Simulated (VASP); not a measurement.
# CuC23 (a cell with a defect) in VASP: further runs, part 2 of 2

VASP 6.6.1. Earlier steps stand in the parts before.

## Step 5: Single point, PBEsol+U, collinear spin, ferromagnetic start

INCAR

```
PREC = Accurate
ENCUT = 450
EDIFF = 1E-5
ISMEAR = 0
SIGMA = 0.03
LREAL = Auto
LASPH = True
NELM = 120
ALGO = Normal
ISIF = 2
LWAVE = False
LCHARG = False
ISPIN = 2
MAGMOM = 1 0 0 0 0 0 0 0 0 0 0 0 0 0 0 0 0 0 0 0 0 0 0 0
LORBIT = 11
NUPDOWN = 1
LMAXMIX = 4
LDAU = True
LDAUTYPE = 2
LDAUL = 2 -1
LDAUU = 5 0
LDAUJ = 0 0
LDAUPRINT = 1
GGA = PS
ISYM = 0
KPAR = 4
```

KPOINTS

```
regular mesh
0
Gamma
  3 4 4
```

POSCAR

```
CuC23                                   
1.0
    0.0000000000      5.3503200000      5.3503200000
    3.5668800000      0.0000000000      3.5668800000
    3.5668800000      3.5668800000      0.0000000000
  Cu              C             
     1    23
Direct
     0.9891749490426134    0.0052091512536081    0.0054988447280119
     0.0029833938042725    0.0004793177971766    0.4986144325602015
     0.0030015768242495    0.4974039034356876    0.0018205757770853
     0.0038018294796008    0.4973758251577220    0.4983619859358297
     0.3325028267884217    0.0024397373003014    0.0035789567684408
     0.3382852002068796    0.9989541686812496    0.4946311073001776
     0.3382167926508654    0.4937469691118515    0.0000188991123135
     0.3334055189565009    0.5004304555073145    0.5015859143022854
     0.6669475065027305    0.9985590306757702    0.9998292278683700
     0.6612632097800928    0.0016231510021443    0.5076013228733718
     0.6612797851069758    0.5062738450434873    0.0029584116472518
     0.6679956482958720    0.4993898586836265    0.5006521836551162
     0.0947462908123754    0.1373276683037249    0.1385759037547215
     0.0984962101536573    0.1353810731281372    0.5820148048432495
     0.0983352020918146    0.5815419593676894    0.1363484174090810
     0.0856986152007730    0.6239943290718488    0.6253218106889851
     0.4247719511482543    0.1186351899916196    0.1196288881515760
     0.4126602323489508    0.1254810149101218    0.6324452504321406
     0.4126845905428448    0.6313086280815602    0.1266770749158437
     0.4183487154567493    0.6238590820616761    0.6249845809179163
     0.7058362312015017    0.1481026222974404    0.1494633762535585
     0.7517038405515087    0.1257886959868203    0.6249047526141768
     0.7517233941898036    0.6235922682750099    0.1271054689868618
     0.7501194888627183    0.6245020548744306    0.6257768085034408
```

Potentials or basis: VASP PAW PBE potentials, release 64 (Cu, C).

Command:

```
cat potpaw_PBE.64/Cu/POTCAR potpaw_PBE.64/C/POTCAR > POTCAR
mpirun -np 4 vasp_std > vasp.out
```

OUTCAR:

```text
PREC = Accurate
   ENCUT = 450
   EDIFF = 1E-5
   ISMEAR = 0
   LREAL = Auto
   LASPH = True
   NELM = 120
   ISIF = 2
   ISPIN = 2
   LORBIT = 11
   NUPDOWN = 1
   GGA = PS
   ISYM = 0

 ion  position               nearest neighbor table
   1  0.989  0.005  0.005-  13 1.75  14 1.75  15 1.75  21 1.75
   2  0.003  0.000  0.499-  13 1.49  14 1.50  16 1.55  22 1.55
   3  0.003  0.497  0.002-  13 1.49  15 1.50  16 1.55  23 1.55
   4  0.004  0.497  0.498-  15 1.50  14 1.50  16 1.55  24 1.57
   5  0.333  0.002  0.004-  13 1.48  17 1.53  19 1.53  18 1.53
   6  0.338  0.999  0.495-  14 1.49  17 1.54  20 1.55  18 1.55
[... 16 lines left out ...]
  23  0.752  0.624  0.127-  12 1.54   9 1.54   3 1.55  11 1.55
  24  0.750  0.625  0.626-  12 1.54  10 1.55  11 1.55   4 1.57

IMPORTANT INFORMATION: All symmetrisations will be switched off!
NOSYMM: (Re-)initialisation of all symmetry stuff for point group C_1.

----------------------------------------------------------------------------------------

                                     Primitive cell

  volume of cell :     136.1403
[... 3436 lines left out ...]

 VOLUME and BASIS-vectors are now :
 -----------------------------------------------------------------------------
  energy-cutoff  :      450.00
  volume of cell :      136.14
      direct lattice vectors                 reciprocal lattice vectors
     0.000000000  5.350320000  5.350320000    -0.093452354  0.093452354  0.093452354
     3.566880000  0.000000000  3.566880000     0.140178531 -0.140178531  0.140178531
     3.566880000  3.566880000  0.000000000     0.140178531  0.140178531 -0.140178531

 POSITION                                       TOTAL-FORCE (eV/Angst)
 -----------------------------------------------------------------------------------
      0.03819      5.31202      5.31098        -0.047735     -0.082780     -0.093771
      1.78021      1.79446      0.01767         0.135432     -0.130682     -0.725554
      1.78067      0.02255      1.79024         0.131128     -0.732526     -0.129129
      3.55168      1.79794      1.79442         0.755981     -0.117114     -0.127652
      0.02147      1.79176      1.78770         0.064211     -0.199315     -0.201789
      5.32744      3.57422      5.37308        -0.116154     -0.098670      0.099209
[... 16 lines left out ...]
      2.67765      4.47533      6.24624         0.002102     -0.136410      0.009910
      4.45959      6.24545      6.24090         0.129184      0.012043      0.014490
 -----------------------------------------------------------------------------------
    total drift:                               -0.000722      0.000907      0.002528

  FREE ENERGIE OF THE ION-ELECTRON SYSTEM (eV)
  ---------------------------------------------------
  free  energy   TOTEN  =      -215.3829480854 eV

  energy  without entropy=     -215.3797583661  energy(sigma->0) =     -215.38135323

 total charge

# of ion       s       p       d       tot
------------------------------------------
    1        0.753   0.923   9.466  11.142
    2        0.833   1.762   0.000   2.595
    3        0.833   1.762   0.000   2.595
    4        0.831   1.750   0.000   2.580
    5        0.839   1.789   0.000   2.628
    6        0.831   1.760   0.000   2.591
[... 16 lines left out ...]
   23        0.827   1.735   0.000   2.561
   24        0.825   1.725   0.000   2.549
--------------------------------------------------
tot         19.977  41.357   9.466  70.799

 magnetization (x)

# of ion       s       p       d       tot
------------------------------------------
    1        0.005   0.145   0.119   0.269
    2       -0.000   0.003   0.000   0.003
    3       -0.000   0.003   0.000   0.003
    4       -0.000   0.003   0.000   0.002
    5        0.001   0.009   0.000   0.011
    6       -0.000   0.001   0.000   0.001
[... 16 lines left out ...]
   23        0.001   0.007   0.000   0.008
   24        0.001   0.007   0.000   0.008
--------------------------------------------------
tot          0.041   0.623   0.119   0.784
```

OSZICAR:

```text
N       E                     dE             d eps       ncg     rms          rms(c)
DAV:   1     0.757595407894E+03    0.75760E+03   -0.45882E+04  6808   0.157E+03
DAV:   2    -0.115214903686E+03   -0.87281E+03   -0.81018E+03  7554   0.405E+02
DAV:   3    -0.220944602936E+03   -0.10573E+03   -0.10285E+03  8073   0.135E+02
DAV:   4    -0.226809778223E+03   -0.58652E+01   -0.57954E+01 10024   0.323E+01
DAV:   5    -0.226935875936E+03   -0.12610E+00   -0.12587E+00  8984   0.426E+00    0.260E+01
DAV:   6    -0.221581763235E+03    0.53541E+01   -0.79256E+01 10176   0.156E+02    0.180E+01
DAV:   7    -0.215583465671E+03    0.59983E+01   -0.28974E+01  9176   0.145E+02    0.861E+00
DAV:   8    -0.215953561855E+03   -0.37010E+00   -0.13107E+01 10608   0.488E+01    0.680E+00
DAV:   9    -0.215399495809E+03    0.55407E+00   -0.52098E+00 10496   0.517E+01    0.186E+00
DAV:  10    -0.215390653656E+03    0.88422E-02   -0.27300E-01 10728   0.949E+00    0.842E-01
DAV:  11    -0.215381257262E+03    0.93964E-02   -0.59360E-02 10768   0.672E+00    0.196E-01
DAV:  12    -0.215382918697E+03   -0.16614E-02   -0.13731E-02 10480   0.100E+00    0.950E-02
DAV:  13    -0.215382929510E+03   -0.10813E-04   -0.12471E-03 11040   0.645E-01    0.355E-02
DAV:  14    -0.215382950379E+03   -0.20869E-04   -0.17473E-04  9416   0.786E-02    0.189E-02
DAV:  15    -0.215382948085E+03    0.22934E-05   -0.11760E-05  5096   0.110E-01
   1 F= -.21538295E+03 E0= -.21538135E+03  d E =-.318972E-02  mag=     1.0000
```

stdout:

```text
POSCAR found type information on POSCAR CuC
 POSCAR found :  2 types and      24 ions
 scaLAPACK will be used
 -----------------------------------------------------------------------------
|                                                                             |
|                                                                             |
[... 21 lines left out ...]
|     Results are often still useful ...                                      |
|                                                                             |
 -----------------------------------------------------------------------------

 POSCAR, INCAR and KPOINTS ok, starting setup
 FFT: planning ... GRIDC
 FFT: planning ... GRID_SOFT
 FFT: planning ... GRID
 WAVECAR not read
 entering main loop
```

It took 3.6 min on 4 MPI ranks of Intel Xeon Platinum 8488C (Sapphire Rapids), shared host; peak memory 0.45 GiB.

What came out:

| Item | Value |
| --- | --- |
| Free energy | -215.3829 eV |
| Largest force | 0.957 eV/Å |
| Net moment | 1.00 μB per cell |
| Site moments | Cu +0.27; C +0.00, +0.01, -0.00, +0.07, +0.09, +0.04, +0.02, +0.14 μB |
| Valence electrons inside the program's atomic spheres | Cu 11.14; C 2.60, 2.58, 2.63, 2.59, 2.61, 2.65, 2.64, 2.56, 2.57, 2.68, 2.55 |

Forces in eV/Å, atoms in the order of the input:
```
Cu  -0.048 -0.083 -0.094
C    0.135 -0.131 -0.726
C    0.131 -0.733 -0.129
C    0.756 -0.117 -0.128
C    0.064 -0.199 -0.202
C   -0.116 -0.099  0.099
C   -0.119  0.107 -0.100
C   -0.012  0.010  0.003
C    0.038  0.113  0.118
C    0.029 -0.266 -0.051
C    0.025 -0.053 -0.256
C   -0.019  0.037  0.034
C    0.308  0.639  0.642
C   -0.661 -0.176  0.594
C   -0.668  0.596 -0.186
C   -0.034  0.031  0.047
C   -0.146  0.215  0.214
C    0.064  0.172  0.002
C    0.061 -0.007  0.167
C   -0.046 -0.010 -0.005
C    0.128  0.070  0.060
C   -0.002  0.008 -0.128
C    0.002 -0.136  0.010
C    0.129  0.012  0.014
```

Eigenvalues of the final occupation matrices:
| site | spin | trace | eigenvalues |
| --- | --- | --- | --- |
| site 1 d | 1 | 4.81 | 0.94 0.94 0.97 0.97 0.98 |
| site 1 d | 2 | 4.69 | 0.91 0.92 0.93 0.97 0.97 |

Caveat: the k mesh is coarse (spacing up to 0.38 Å⁻¹), so the values aren't converged; the cutoff is under 1.25 times the usual one of these potentials, so pressure, stress and relaxed cells hold a basis-set (Pulay) error; the PAW data sets were made with another functional, which shifts forces and pressure a little; the total moment is fixed, so each spin has its own Fermi level; the U is typed as a test and isn't derived for this compound.

## Step 6: Single point, PBEsol+U, collinear spin, ferromagnetic start

INCAR

```
SYSTEM = CuC23
PREC = Accurate
ENCUT = 450
EDIFF = 1E-5
ISMEAR = 0
SIGMA = 0.03
LREAL = Auto
LASPH = .True.
NELM = 120
ALGO = Normal
ISIF = 2
LWAVE = .False.
LCHARG = .False.
ISPIN = 2
MAGMOM = 3 0 0 0 0 0 0 0 0 0 0 0 0 0 0 0 0 0 0 0 0 0 0 0
LORBIT = 11
LMAXMIX = 4
LDAU = .True.
LDAUTYPE = 2
LDAUL = 2 -1
LDAUU = 5 0
LDAUJ = 0 0
LDAUPRINT = 1
GGA = PS
KPAR = 4
```

KPOINTS

```
Automatic mesh
0
Gamma
  3 4 4
  0 0 0
```

POSCAR

```
CuC23
1.0
    0.0000000000      5.3503200000      5.3503200000
    3.5668800000      0.0000000000      3.5668800000
    3.5668800000      3.5668800000      0.0000000000
Cu C
1 23
Direct
    0.0000000000      0.0000000000      0.0000000000
    0.0000000000      0.0000000000      0.5000000000
    0.0000000000      0.5000000000      0.0000000000
    0.0000000000      0.5000000000      0.5000000000
    0.3333330000      0.0000000000      0.0000000000
    0.3333330000      0.0000000000      0.5000000000
    0.3333330000      0.5000000000      0.0000000000
    0.3333330000      0.5000000000      0.5000000000
    0.6666670000      0.0000000000      0.0000000000
    0.6666670000      0.0000000000      0.5000000000
    0.6666670000      0.5000000000      0.0000000000
    0.6666670000      0.5000000000      0.5000000000
    0.0833333333      0.1250000000      0.1250000000
    0.0833333333      0.1250000000      0.6250000000
    0.0833333333      0.6250000000      0.1250000000
    0.0833333333      0.6250000000      0.6250000000
    0.4166663333      0.1250000000      0.1250000000
    0.4166663333      0.1250000000      0.6250000000
    0.4166663333      0.6250000000      0.1250000000
    0.4166663333      0.6250000000      0.6250000000
    0.7500003333      0.1250000000      0.1250000000
    0.7500003333      0.1250000000      0.6250000000
    0.7500003333      0.6250000000      0.1250000000
    0.7500003333      0.6250000000      0.6250000000
```

Potentials or basis: VASP PAW PBE potentials, release 64 (Cu, C).

Command:

```
cat potpaw_PBE.64/Cu/POTCAR potpaw_PBE.64/C/POTCAR > POTCAR
mpirun -np 4 vasp_std > vasp.out
```

It took 6.6 min on 4 MPI ranks of Intel Xeon Platinum 8375C at 2.90GHz (Ice Lake), shared host; peak memory 0.4 GiB.

The run converged. Its results:

```yaml
Free_energy: -210.3825 eV
Largest_force: 13.563 eV/Å
Band_gap_on_the_k_mesh: none (metal or under the smearing width)
Net_moment: 0.00 μB per cell
Valence_electrons_inside_the_program's_atomic_spheres: Cu 12.28; C 2.55, 2.56, 2.57, 2.65, 2.67
```

Forces on the atoms (eV/Å):
```
Cu  -0.100  0.146  0.146
C    0.093  0.017 -0.248
C    0.093 -0.248  0.017
C    0.247 -0.022 -0.022
C    0.076  0.031  0.031
C   -0.120 -0.056  0.141
C   -0.120  0.141 -0.056
C   -0.027 -0.003 -0.003
C   -0.043  0.257  0.257
C   -0.068 -0.046  0.074
C   -0.068  0.074 -0.046
C   -0.042  0.020  0.020
C    7.081  7.498  7.498
C   -7.565 -7.177  7.517
C   -7.565  7.517 -7.177
C   -0.089  0.078  0.078
C   -0.033  0.029  0.029
C    0.170 -0.093 -0.064
C    0.170 -0.064 -0.093
C   -0.118  0.015  0.015
C    7.770 -7.860 -7.860
C    0.078 -0.074 -0.077
C    0.078 -0.077 -0.074
C    0.102 -0.104 -0.104
```

Levels at points of the mesh, in eV from the Fermi level:
Spin up:
```csv
k point,band 48,band 49,band 50,band 51,band 52,band 53,band 54,band 55
"(0.00, 0.00, 0.00)",-2.55,-1.98,-1.94,0.89,1.58,1.69,3.80,3.90
"(0.00, 0.50, 0.00)",-3.81,-2.79,-2.78,-1.68,0.18,0.53,3.84,3.98
"(0.00, 0.50, 0.50)",-3.92,-3.83,-2.67,-1.58,-0.10,0.56,3.46,3.69
```
Spin down:
```csv
k point,band 47,band 48,band 49,band 50,band 51,band 52,band 53,band 54,band 55,band 56
"(0.00, 0.00, 0.00)",-3.37,-2.55,-1.98,-1.94,0.89,1.58,1.69,3.80,3.90,4.01
"(0.00, 0.50, 0.00)",-4.24,-3.81,-2.79,-2.78,-1.68,0.18,0.54,3.84,3.98,4.84
"(0.00, 0.50, 0.50)",-4.03,-3.92,-3.83,-2.67,-1.58,-0.10,0.56,3.46,3.69,5.31
```

Eigenvalues of the final occupation matrices:
| site | spin | trace | eigenvalues |
| --- | --- | --- | --- |
| site 1 d | 1 | 4.86 | 0.96 0.96 0.97 0.98 0.98 |
| site 1 d | 2 | 4.86 | 0.96 0.96 0.97 0.98 0.98 |

Caveat: the k mesh is coarse (spacing up to 0.38 Å⁻¹), so the values aren't converged; the cutoff is under 1.25 times the usual one of these potentials, so pressure, stress and relaxed cells hold a basis-set (Pulay) error; the pressure on the cell as given is tens of GPa; the PAW data sets were made with another functional, which shifts forces and pressure a little; the U is typed as a test and isn't derived for this compound.

## Step 7: The runs side by side

| U | fixed moment (μB) | cell | k mesh | mesh quality | gap on the mesh (eV) | moment (μB) | largest force (eV/Å) |
| --- | --- | --- | --- | --- | --- | --- | --- |
| Cu d U = 5 eV | - | P1, 5.67 Å³/atom | 3 × 4 × 4 | coarse | none | 0.00 | 1.26 |
| Cu d U = 7 eV | 3 | P1, 5.67 Å³/atom | 3 × 4 × 4 | coarse | - | 3.00 | 0.14 |
| Cu d U = 5 eV | 3 | P1, 5.67 Å³/atom | 3 × 5 × 5 | not flagged | - | 3.00 | 0.04 |
| Cu d U = 5 eV | 1 | P1, 5.67 Å³/atom | 3 × 4 × 4 | coarse | - | 1.00 | 0.96 |
| Cu d U = 5 eV | - | Cm, 5.67 Å³/atom | 3 × 4 × 4 | coarse | none | 0.00 | 13.56 |

Some of these runs hold the atoms at other places in the same cell, which the table doesn't show; runs alike in all that it shows share one row.

Alike in all rows: task single point; level PBEsol+U; potentials or basis VASP PAW PBE potentials, release 64 (Cu, C); spin collinear, ferromagnetic start; cutoff (eV) 450; smearing gaussian 0.03 eV.

Caveats: some runs use coarse meshes; the cutoff is under 1.25 times the usual one of these potentials, so pressure, stress and relaxed cells hold a basis-set (Pulay) error; the PAW data sets were made with another functional, which shifts forces and pressure a little; the U is typed as a test and isn't derived for this compound; the total moment is fixed, so each spin has its own Fermi level (some runs); the pressure on the cell as given is tens of GPa (some runs).

Total energies depend on the potentials used, so only differences within one code and one set of settings carry meaning.
